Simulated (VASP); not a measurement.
# Br2F3 in VASP: single point with PBE

Aim: the single point of Br2F3 with PBE.

Program: VASP 6.6.1. These are calculated values, not measurements. Logs are shortened: lines on timing, memory, paths and dates and some standing lists are left out, and cuts for length are marked.

## Step 1: The cell of the first run

The cell holds a slab with vacuum, 5 atoms: a = 7.430 Å, b = 7.430 Å, c = 24.268 Å, α = 90.00°, β = 90.00°, γ = 60.00°.

## Step 2: Single point, PBE

The input, INCAR:

```
  PREC = Accurate
  ENCUT = 520
  EDIFF = 1E-6
  ISMEAR = -1
  SIGMA = 0.05
  LREAL = False
  LASPH = True
  NELM = 80
  ALGO = Normal
  ISIF = 2
  LWAVE = False
  LCHARG = False
  LDIPOL = True
  IDIPOL = 3
  DIPOL = 0.5 0.5 0.336
  GGA = PE
  NBANDS = 26
```

The input, KPOINTS:

```
regular mesh
0
Gamma
  5 5 1
```

The input, POSCAR:

```
Br2F3
1.0
    7.4299263766      0.0000000000      0.0000000000
    3.7149631883      6.4345049904      0.0000000000
    0.0000000000      0.0000000000     24.2675619212
Br F
2 3
Direct
    0.0000000000      0.0000000000      0.3358500245
    0.3333333333      0.3333333333      0.3358570713
    0.1666666667      0.1666666667      0.3358535479
    0.6666666667      0.1666666667      0.3358535479
    0.1666666667      0.6666666667      0.3358535479
```

Potentials or basis: VASP PAW PBE potentials, release 64 (Br, F).

On the command line:

```
$ cat potpaw_PBE.64/Br/POTCAR potpaw_PBE.64/F/POTCAR > POTCAR
$ mpirun -np 1 vasp_std > vasp.out
```

OUTCAR:

```text
PREC = Accurate
   ENCUT = 520
   EDIFF = 1E-6
   ISMEAR = -1
   LREAL = False
   LASPH = True
   NELM = 80
   ISIF = 2
   GGA = PE

 ion  position               nearest neighbor table
   1  0.000  0.000  0.336-   4 2.14   5 2.14   3 2.14
   2  0.333  0.333  0.336-   3 2.14   4 2.14   5 2.14
   3  0.167  0.167  0.336-   2 2.14   1 2.14
   4  0.667  0.167  0.336-   1 2.14   2 2.14
   5  0.167  0.667  0.336-   1 2.14   2 2.14

  LATTYP: Found a hexagonal cell.
 ALAT       =     7.4299263766
 C/A-ratio  =     3.2661914387

  Lattice vectors:

 A1 = (  -3.7149631883,  -6.4345049904,   0.0000000000)
 A2 = (   7.4299263766,   0.0000000000,   0.0000000000)
 A3 = (   0.0000000000,   0.0000000000,  24.2675619212)

Analysis of symmetry for initial positions (statically):
=====================================================================
 Subroutine PRICEL returns:
 Original cell was already a primitive cell.

 Routine SETGRP: Setting up the symmetry group for a
 hexagonal supercell.

 Subroutine GETGRP returns: Found 12 space group operations
 (whereof  6 operations were pure point group operations)
 out of a pool of 24 trial point group operations.

The static configuration has the point symmetry C_3v.
 The point group associated with its full space group is D_3d.

Analysis of symmetry for dynamics (positions and initial velocities):
=====================================================================
 Subroutine PRICEL returns:
 Original cell was already a primitive cell.

 Routine SETGRP: Setting up the symmetry group for a
 hexagonal supercell.

 Subroutine GETGRP returns: Found 12 space group operations
 (whereof  6 operations were pure point group operations)
 out of a pool of 24 trial point group operations.

The dynamic configuration has the point symmetry C_3v.
 The point group associated with its full space group is D_3d.

 Subroutine INISYM returns: Found 12 space group operations
 (whereof  6 operations are pure point group operations),
 and found     1 'primitive' translations

----------------------------------------------------------------------------------------

                                     Primitive cell

  volume of cell :    1160.1811

  direct lattice vectors                    reciprocal lattice vectors
     7.429926377  0.000000000  0.000000000     0.134590836 -0.077706055  0.000000000
     3.714963188  6.434504990  0.000000000     0.000000000  0.155412110  0.000000000
     0.000000000  0.000000000 24.267561921     0.000000000  0.000000000  0.041207271

  length of vectors
     7.429926377  7.429926377 24.267561921     0.155412110  0.155412110  0.041207271

  position of ions in fractional coordinates (direct lattice)
     0.000000000  0.000000000  0.335850024
     0.333333333  0.333333333  0.335857071
     0.166666667  0.166666667  0.335853548
     0.666666667  0.166666667  0.335853548
     0.166666667  0.666666667  0.335853548

  ion indices of the primitive-cell ions
   primitive index   ion index
                 1           1
                 2           2
                 3           3
                 4           4
                 5           5

----------------------------------------------------------------------------------------

 KPOINTS: regular mesh

Automatic generation of k-mesh.
 Grid dimensions read from file:
 generate k-points for:    5    5    1

 Generating k-lattice:

  Cartesian coordinates                     Fractional coordinates (reciprocal lattice)
     0.026918167 -0.015541211  0.000000000     0.200000000  0.000000000  0.000000000
     0.000000000  0.031082422  0.000000000     0.000000000  0.200000000  0.000000000
     0.000000000  0.000000000  0.041207271     0.000000000  0.000000000  1.000000000

  Length of vectors
     0.031082422  0.031082422  0.041207271

  Shift w.r.t. Gamma in fractional coordinates (k-lattice)
     0.000000000  0.000000000  0.000000000

 Subroutine IBZKPT returns following result:
 ===========================================

 Found      5 irreducible k-points:

 Following reciprocal coordinates:
            Coordinates               Weight
  0.000000  0.000000  0.000000      1.000000
  0.200000  0.000000  0.000000      6.000000
  0.400000  0.000000  0.000000      6.000000
  0.400000  0.200000  0.000000      6.000000
 -0.400000  0.200000  0.000000      6.000000
   k-points           NKPTS =      5   k-points in BZ     NKDIM =      5   number of bands    NBANDS=     26
   number of dos      NEDOS =    301   number of ions     NIONS =      5
   total plane-waves  NPLWV = 564480
   dimension x,y,z NGX =    56 NGY =   56 NGZ =  180
   dimension x,y,z NGXF=   112 NGYF=  112 NGZF=  360
   ions per type =               2   3
   NGX,Y,Z   is equivalent  to a cutoff of  12.53, 12.53, 12.33 a.u.
   NGXF,Y,Z  is equivalent  to a cutoff of  25.06, 25.06, 24.66 a.u.
 SYSTEM =  unknown system
   PREC   = accura    normal or accurate (medium, high low for compatibility)
   ISTART =      0    job   : 0-new  1-cont  2-samecut
   ICHARG =      2    charge: 1-file 2-atom 10-const
   ISPIN  =      1    spin polarized calculation?
   LNONCOLLINEAR =      F non collinear calculations
   LSORBIT =      F    spin-orbit coupling
   LASPH  =      T    aspherical Exc in radial PAW
   ENCUT  =  520.0 eV  38.22 Ry    6.18 a.u.  13.81 13.81 45.12*2*pi/ulx,y,z
   NELM   =     80;   NELMIN=  2; NELMDL= -5     # of ELM steps
   EDIFF  = 0.1E-05   stopping-criterion for ELM
   LREAL  =      F    real-space projection
   EDIFFG = 0.1E-04   stopping-criterion for IOM
   NSW    =      0    number of steps for IOM
   IBRION =     -1    ionic relax: 0-MD 1-quasi-New 2-CG
   NFREE  =      0    steps in history (QN), initial steepest desc. (CG)
   ISIF   =      2    stress and relaxation
   ISYM   =      2    0-nonsym 1-usesym 2-fastsym
   POTIM  = 0.5000    time-step for ionic-motion
   TEBEG  =    0.0;   TEEND  =   0.0 temperature during run
   PSTRESS=    0.0 pullay stress
   NELECT =      35.0000    total number of electrons
   NUPDOWN=      -1.0000    fix difference up-down
   EMIN   =  10.00;   EMAX   =-10.00  energy-range for DOS
   EFERMI =   0.00;   METHOD = LEGACY
   ISMEAR =    -1;   SIGMA  =   0.05  broadening in eV -4-tet -1-fermi 0-gaus
   EFERMI_NEDOS =   21; number of points for ismear=-14 and -15
   IALGO  =     38    algorithm
   IMIX   =      4    mixing-type and parameters
     AMIX     =   0.40;   BMIX     =  1.00
     AMIX_MAG =   1.60;   BMIX_MAG =  1.00
  volume/ion in A,a.u.               =     232.04      1565.86
  Fermi-wavevector in a.u.,A,eV,Ry     =   0.509631  0.963062  3.533752  0.259723
  Thomas-Fermi vector in A             =   1.522235
   LORBIT       =      0    0 simple, 1 ext, 2 COOP (PROOUT), +10 PAW based schemes
   GGA     = PE    functional components
   LHFCALC =     F    Hartree Fock is set to
   AEXX    =    0.0000 exact exchange contribution
   IVDW    =     0    specifies the selected vdW correction
   LEPSILON=     F    determine dielectric tensor
   LRPA    =     F    only Hartree local field effects (RPA)
 non-spin polarized calculation
  energy-cutoff  :      520.00
  volume of cell :     1160.18
 maximum number of plane-waves:     31288
   NGX = 27   NGY = 27   NGZ = 91

 dipolmoment           0.000000      0.000000      0.000519 electrons x Angstroem

 number of electron      34.9999977 magnetization

 dipolmoment           0.000000      0.000000     -0.000008 electrons x Angstroem

 Free energy of the ion-electron system (eV)
  ---------------------------------------------------
  ext. energy  EPLUGINS =         0.00000000
  ---------------------------------------------------
  free energy    TOTEN  =       -10.45812071 eV

  energy without entropy =      -10.44578879  energy(sigma->0) =      -10.45195475

 E-fermi :  -6.2348     XC(G=0):  -1.1000

 val. band max:       -6.3354103478   @ k =   0.4000   0.2000   0.0000
 cond. band min:      -6.0684811115   @ k =   0.4000   0.0000   0.0000
 fundamental gap:      0.2669292363
 Fermi energy:        -6.2348397509

 k-point     1 :       0.0000    0.0000    0.0000
  band No.  band energies     occupation
      1     -28.8063      2.00000
      2     -28.5667      2.00000
      3     -28.5667      2.00000
      4     -21.3724      2.00000
      5     -20.1448      2.00000
      6     -12.9062      2.00000
      7     -12.9062      2.00000
      8     -10.2218      2.00000
      9      -9.6902      2.00000
     10      -9.6902      2.00000
     11      -9.4175      2.00000
     12      -9.4175      2.00000
     13      -9.3984      2.00000
     14      -9.1967      2.00000
     15      -7.9992      2.00000
     16      -7.6157      2.00000
     17      -7.6157      2.00000
     18      -6.8770      1.99999
     19      -4.3690      0.00000
     20      -4.3690      0.00000
     21      -0.4979      0.00000
     22       0.4250      0.00000
     23       0.5959      0.00000
     24       1.2105      0.00000
     25       1.2632      0.00000
     26       2.1432      0.00000

 k-point     2 :       0.2000    0.0000    0.0000
  band No.  band energies     occupation
      1     -28.7874      2.00000
      2     -28.5881      2.00000
      3     -28.5666      2.00000
      4     -21.2821      2.00000
      5     -20.2651      2.00000
      6     -12.8942      2.00000
      7     -12.6728      2.00000
      8     -10.1748      2.00000
      9      -9.9236      2.00000
     10      -9.7354      2.00000
     11      -9.5862      2.00000
     12      -9.5251      2.00000
     13      -9.4501      2.00000
     14      -9.4176      2.00000
     15      -7.8659      2.00000
     16      -7.4625      2.00000
     17      -7.0049      2.00000
     18      -6.9515      2.00000
     19      -4.5754      0.00000
     20      -4.4493      0.00000
     21      -0.3289      0.00000
     22       0.5542      0.00000
     23       0.7424      0.00000
     24       1.3430      0.00000
     25       1.3990      0.00000
     26       1.8677      0.00000

 k-point     3 :       0.4000    0.0000    0.0000
  band No.  band energies     occupation
      1     -28.7429      2.00000
      2     -28.6370      2.00000
      3     -28.5666      2.00000
      4     -21.0655      2.00000
      5     -20.5286      2.00000
      6     -12.8743      2.00000
      7     -12.1024      2.00000
      8     -10.8034      2.00000
      9     -10.0573      2.00000
     10      -9.8272      2.00000
     11      -9.7255      2.00000
     12      -9.6340      2.00000
     13      -9.4960      2.00000
     14      -9.4178      2.00000
     15      -7.6053      2.00000
     16      -7.2222      2.00000
     17      -7.1324      2.00000
     18      -6.0685      0.06930
     19      -5.1300      0.00000
     20      -4.5913      0.00000
     21       0.1484      0.00000
     22       0.8898      0.00000
     23       0.9392      0.00000
     24       1.1821      0.00000
     25       1.5670      0.00000
     26       1.7543      0.00000

 k-point     4 :       0.4000    0.2000    0.0000
  band No.  band energies     occupation
      1     -28.7540      2.00000
      2     -28.6250      2.00000
      3     -28.5666      2.00000
      4     -21.1201      2.00000
      5     -20.4651      2.00000
      6     -12.8739      2.00000
      7     -12.2610      2.00000
      8     -10.5627      2.00000
      9     -10.0877      2.00000
     10      -9.8859      2.00000
     11      -9.6804      2.00000
     12      -9.5913      2.00000
     13      -9.4935      2.00000
     14      -9.4178      2.00000
     15      -7.6653      2.00000
     16      -7.2299      2.00000
     17      -7.0865      2.00000
     18      -6.3354      1.76398
     19      -4.9256      0.00000
     20      -4.5911      0.00000
     21      -0.0070      0.00000
     22       0.8116      0.00000
     23       1.0332      0.00000
     24       1.3777      0.00000
     25       1.4777      0.00000
     26       1.6061      0.00000

 k-point     5 :      -0.4000    0.2000    0.0000
  band No.  band energies     occupation
      1     -28.7152      2.00000
      2     -28.6659      2.00000
      3     -28.5666      2.00000
      4     -20.9287      2.00000
      5     -20.6794      2.00000
      6     -12.8595      2.00000
      7     -11.7613      2.00000
      8     -11.1833      2.00000
      9      -9.9792      2.00000
     10      -9.9730      2.00000
     11      -9.8264      2.00000
     12      -9.5742      2.00000
     13      -9.5164      2.00000
     14      -9.4179      2.00000
     15      -7.4671      2.00000
     16      -7.2487      2.00000
     17      -7.0705      2.00000
     18      -5.7093      0.00005
     19      -5.3988      0.00000
     20      -4.7012      0.00000
     21       0.5778      0.00000
     22       0.6172      0.00000
     23       1.2902      0.00000
     24       1.2922      0.00000
     25       1.3527      0.00000
     26       1.6235      0.00000

------------------------ aborting loop because EDIFF is reached ----------------------------------------

 vacuum level on the upper side and lower side of the slab       (xc-potential included)        -0.109        -0.109

  FORCE on cell =-STRESS in cart. coord.  units (eV):
  Direction    XX          YY          ZZ          XY          YZ          ZX
  --------------------------------------------------------------------------------------
  -------------------------------------------------------------------------------------
  Total       -0.0320492     -0.0320492     -0.1432072     -0.0000000      0.0000000      0.0000000
  in kB       -0.0442590     -0.0442590     -0.1977650     -0.0000000      0.0000000      0.0000000
  external PRESSURE =      -0.0954277 kB  Pullay stress =       0.0000000 kB

 VOLUME and BASIS-vectors are now :
 -----------------------------------------------------------------------------
  energy-cutoff  :      520.00
  volume of cell :     1160.18
      direct lattice vectors                 reciprocal lattice vectors
     7.429926377  0.000000000  0.000000000     0.134590836 -0.077706055  0.000000000
     3.714963188  6.434504990  0.000000000     0.000000000  0.155412110  0.000000000
     0.000000000  0.000000000 24.267561921     0.000000000  0.000000000  0.041207271

 POSITION                                       TOTAL-FORCE (eV/Angst)
 -----------------------------------------------------------------------------------
      0.00000      0.00000      8.15026        -0.000000      0.000000      0.000053
      3.71496      2.14483      8.15043        -0.000000      0.000000     -0.000053
      1.85748      1.07242      8.15035         0.000000      0.000000      0.000000
      5.57244      1.07242      8.15035         0.000000      0.000000      0.000000
      3.71496      4.28967      8.15035        -0.000000     -0.000000      0.000000
 -----------------------------------------------------------------------------------
    total drift:                                0.000005      0.000003      0.000234

  FREE ENERGIE OF THE ION-ELECTRON SYSTEM (eV)
  ---------------------------------------------------
  free  energy   TOTEN  =       -10.4581207149 eV

  energy  without entropy=      -10.4457887868  energy(sigma->0) =      -10.45195475

 vacuum level on the upper side and lower side of the slab         0.446         0.446
```

It took 2.7 min on 1 thread of AMD EPYC 9R45 (Zen 5), shared host; peak memory 0.96 GiB.

Results:

```yaml
Free_energy: -10.4581 eV
Band_gap_on_the_k_mesh: zero (an odd number of electrons rules out a gap without spin polarisation)
```

Caveat: an odd number of electrons without spin polarisation forces a metal; a magnetic or distorted state may lie lower.

The gap in the log of VASP goes by the Fermi energy; the results here count the filled bands.